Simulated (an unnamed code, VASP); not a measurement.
# La2WO6 (P2_12_12_1): VASP beside the unnamed code, part 2 of 2

Wanted: the spread between two codes on one cell, functional and k mesh. Of the first pair: The structure shown is the start of the unnamed-code relaxation below; VASP solves that cell, so the two are compared at the walk's first step.

VASP 6.6.1 and the unnamed code.

So far: The structure; the unnamed code: relaxation, PBEsol; VASP: single point, PBEsol, start cell, pair 1.

## (4) Comparison

Known differences besides the potentials themselves: the data sets hold 288 valence electrons in the unnamed code (on its PAW soft_1 files) and 256 in VASP; the cutoff is 420 eV in the unnamed code and 520 eV in VASP (PREC = Accurate, projectors in real space); the unnamed code makes its cores anew for this functional, VASP keeps those of its PBE data sets. Total energies have different zeros and are not compared.

Forces on 7 of the 36 atoms, those with the largest forces and the largest differences (eV/Å; atoms numbered as in POSCAR):

```
atom        unnamed x, y, z            VASP x, y, z
 O14  -0.070, -0.029, 0.035    0.107, 0.045, -0.171
 O17  -0.001, -0.008, 0.046    0.121, -0.097, 0.119
 O23    0.070, 0.029, 0.035  -0.107, -0.045, -0.171
 O26  -0.070, 0.029, -0.035    0.107, -0.045, 0.171
 O29  -0.001, 0.008, -0.046    0.121, 0.097, -0.119
 O32  0.001, -0.008, -0.046  -0.121, -0.097, -0.119
 O35  0.070, -0.029, -0.035    -0.107, 0.045, 0.171
```

The forces differ by 105 meV/Å r.m.s., which is 120.5 % of the r.m.s. force of 0.087 eV/Å (both taken over all components).

## (5) the unnamed code: relaxation, PBEsol

This run makes the geometry at which the two programs are then compared. The cell compared in this pair holds 524.67 Å³, against 534.60 Å³ for the pair before.

The structure compared here is the end of the unnamed-code relaxation.

This is the run of step 2 again, met here at its other cell.

## (6) VASP: single point, PBEsol, relaxed cell, pair 2

The same cell, functional, mesh and smearing now go to VASP, with its own data sets.

Input file INCAR:

```
SYSTEM = La2WO6
PREC = Accurate
ENCUT = 600
EDIFF = 1E-06
NELM = 200
ISMEAR = -1
SIGMA = 0.01
LREAL = Auto
ALGO = Normal
GGA = PS
NBANDS = 156
LASPH = .TRUE.
LORBIT = 11
LWAVE = .FALSE.
LCHARG = .FALSE.
ISIF = 2
GGA_COMPAT = .FALSE.
EFERMI = MIDGAP
LMAXMIX = 6
KPAR = 4
```

Input file POSCAR:

```
La2WO6
1.0
    5.4385191428      0.0000000000      0.0000000000
    0.0000000000      9.3698866755      0.0000000000
    0.0000000000      0.0000000000     10.2960122555
La W O
8 4 24
Direct
    0.0277484118      0.3957563929      0.0408093091
    0.0263019309      0.2797877737      0.6337153531
    0.4736980691      0.7202122263      0.1337153531
    0.4722515882      0.6042436071      0.5408093091
    0.5277484118      0.1042436071      0.9591906909
    0.5263019309      0.2202122263      0.3662846469
    0.9736980691      0.7797877737      0.8662846469
    0.9722515882      0.8957563929      0.4591906909
    0.0417091180      0.0034045644      0.1449036971
    0.4582908820      0.9965954356      0.6449036971
    0.5417091180      0.4965954356      0.8550963029
    0.9582908820      0.5034045644      0.3550963029
    0.0650982601      0.6482880791      0.4785017133
    0.1725512016      0.5490565441      0.2206755706
    0.1994611554      0.8651517183      0.6758434282
    0.1798832291      0.8637687229      0.2557234623
    0.2176659609      0.3900549323      0.4397090023
    0.2473105572      0.0896720563      0.5096605039
    0.2526894428      0.9103279437      0.0096605039
    0.2823340391      0.6099450677      0.9397090023
    0.3201167709      0.1362312771      0.7557234623
    0.3005388446      0.1348482817      0.1758434282
    0.3274487984      0.4509434559      0.7206755706
    0.4349017399      0.3517119209      0.9785017133
    0.5650982601      0.8517119209      0.5214982867
    0.6725512016      0.9509434559      0.7793244294
    0.6994611554      0.6348482817      0.3241565718
    0.6798832291      0.6362312771      0.7442765377
    0.7176659609      0.1099450677      0.5602909977
    0.7473105572      0.4103279437      0.4903394961
    0.7526894428      0.5896720563      0.9903394961
    0.7823340391      0.8900549323      0.0602909977
    0.8201167709      0.3637687229      0.2442765377
    0.8005388446      0.3651517183      0.8241565718
    0.8274487984      0.0490565441      0.2793244294
    0.9349017399      0.1482880791      0.0214982867
```

Input file KPOINTS:

```
Automatic mesh
0
Gamma
5 3 3
0 0 0
```

PAW data sets: La, W and O (PBE family, release 64).

Launch:

```sh
mpirun -np 4 vasp_std
```

Numbers of over 12 decimals in the logs are rounded to 6 here.

The log of the run:

```text
[banner, memory and clock lines left out]
running    4 mpi-ranks, on    1 nodes
[...]
[... a notice as in an earlier step ...]

 LDA part: xc-table for (Slater+PW92), standard interpolation
 POSCAR, INCAR and KPOINTS ok, starting setup
[...]
entering main loop
       N       E                     dE             d eps       ncg     rms          rms(c)
DAV:   1     0.460893427466E+04    0.46089E+04   -0.98918E+04  4116   0.272E+03
DAV:   2     0.170200305036E+04   -0.29069E+04   -0.27089E+04  4288   0.751E+02
DAV:   3     0.436082313829E+03   -0.12659E+04   -0.11461E+04  4304   0.349E+02
DAV:   4    -0.201696901710E+03   -0.63778E+03   -0.60862E+03  5848   0.197E+02
[...]
DAV:  19    -0.333455782868E+03   -0.55358E-05   -0.40421E-05  5120   0.246E-02    0.105E-02
DAV:  20    -0.333455785299E+03   -0.24310E-05   -0.16386E-05  3392   0.156E-02    0.377E-03
DAV:  21    -0.333455786280E+03   -0.98096E-06   -0.60981E-06  3152   0.130E-02
   1 F= -.33345579E+03 E0= -.33345579E+03  d E =0.000000E+00
```

Parts of OUTCAR (step 6):

```text
  Total        1.7284886      1.6279625      1.7750270      0.0000000      0.0000000      0.0000000
  in kB        5.2782877      4.9713108      5.4204020      0.0000000      0.0000000      0.0000000
  external PRESSURE =       5.2233335 kB  Pullay stress =       0.0000000 kB

 POSITION                                       TOTAL-FORCE (eV/Angst)
 -----------------------------------------------------------------------------------
      0.15091      3.70819      0.42017        -0.008367      0.005773     -0.002675
      0.14304      2.62158      6.52474        -0.000718     -0.002470     -0.015114
      2.57622      6.74831      1.37673         0.000718      0.002470     -0.015114
      2.56835      5.66169      5.56818         0.008367     -0.005773     -0.002675
      2.87017      0.97675      9.87584        -0.008367     -0.005773      0.002675
      2.86230      2.06336      3.77127        -0.000718      0.002470      0.015114
      5.29548      7.30652      8.91928         0.000718     -0.002470      0.015114
      5.28761      8.39314      4.72783         0.008367      0.005773      0.002675
      0.22684      0.03190      1.49193        -0.005363     -0.043927     -0.137453
      2.49242      9.33799      6.63994         0.005363      0.043927     -0.137453
      2.94610      4.65304      8.80408        -0.005363      0.043927      0.137453
      5.21168      4.71684      3.65608         0.005363     -0.043927      0.137453
      0.35404      6.07439      4.92666         0.059716      0.139799      0.118577
      0.93842      5.14460      2.27208         0.189439      0.076207     -0.217316
[...]
-----------------------------------------------------------------------------------
    total drift:                               -0.000000     -0.000000      0.000000

  FREE ENERGIE OF THE ION-ELECTRON SYSTEM (eV)
  ---------------------------------------------------
  free  energy   TOTEN  =      -333.4557862799 eV

  energy  without entropy=     -333.4557862799  energy(sigma->0) =     -333.45578628

[... 1 part as in an earlier step ...]

[... 2 further parts left out ...]
[key lines of the parts left out:]
E-fermi :   5.7692
```

The run ends at a pressure of 0.52 GPa, with forces up to 0.30 eV/Å.

## (7) Differences

What differs besides the data sets and the points named for the pairs above, as far as they apply: the data sets hold 288 valence electrons in the unnamed code (on its PAW soft_1 files) and 256 in VASP; the cutoff is 420 eV in the unnamed code and 600 eV in VASP (PREC = Accurate, projectors in real space); the unnamed code's pressure holds a Pulay correction, VASP's none. Total energies have different zeros and are not compared.

Compared:

```
              quantity  unnamed  VASP  difference
        pressure (GPa)    0.00   0.52       -0.53
gap on the k mesh (eV)   3.385  3.291      +0.093
```

Forces on 7 of the 36 atoms, those with the largest forces and the largest differences (eV/Å; atoms numbered as in POSCAR):

```
atom      unnamed x, y, z            VASP x, y, z
 O14  0.000, 0.000, 0.000    0.189, 0.076, -0.217
 O21  0.000, 0.000, 0.000    -0.100, 0.180, 0.158
 O23  0.000, 0.000, 0.000  -0.189, -0.076, -0.217
 O26  0.000, 0.000, 0.000    0.189, -0.076, 0.217
 O28  0.000, 0.000, 0.000    0.100, 0.180, -0.158
 O33  0.000, 0.000, 0.000  -0.100, -0.180, -0.158
 O35  0.000, 0.000, 0.000    -0.189, 0.076, 0.217
```

The forces differ by 110 meV/Å r.m.s., where the r.m.s. force is 0.001 eV/Å in the unnamed code and 0.110 eV/Å in VASP: the atoms lie near their places of rest in the unnamed code, so a percentage would say little (all taken over all components). A gap on the mesh is an upper bound, since the band edges may lie between its points; neither run holds spin-orbit coupling, which can move the band edges of a compound of W.

## (8) Results

```
r.m.s. force difference (single point, PBEsol, start cell, pair 1)           : 105 meV/Å
r.m.s. force difference (single point, PBEsol, relaxed cell, pair 2)         : 110 meV/Å
difference in gap on the k mesh (single point, PBEsol, relaxed cell, pair 2) : 0.093 eV
difference in pressure (single point, PBEsol, relaxed cell, pair 2)          : -0.53 GPa
```

What this shows: The r.m.s. force difference is 110 meV/Å (single point, PBEsol, relaxed cell, pair 2), beyond the 12 meV/Å picked in this series as the mark of a large difference. The data sets hold unlike numbers of valence electrons (288 in the unnamed code and 256 in VASP), so part of the differences may come from the potentials. What causes the difference of the single point, PBEsol, start cell, pair 1 pair stays open here. By the marks of this series, far apart in the single point, PBEsol, relaxed cell, pair 2 pair: the r.m.s. force difference, 110 meV/Å and the difference in gap on the k mesh, 0.093 eV. What causes the difference of the single point, PBEsol, relaxed cell, pair 2 pair stays open here. How closely two codes agree says nothing of how well the functional describes the real material.

[Lines on the potential files, build, host, timing and source positions are cut from VASP's logs without a mark.]

[Logs are printed without paths, hosts, clocks, repeated set-up lines and the standing remarks that a program may print on its own settings, such as how far it seeks lower states.]

[Hosts, paths, dates, database ids (printed as entryN), source tags and the programs' standing remarks are cut or masked in the printed files.]

[VASP runs that did not converge can be left out without a line of their own.]
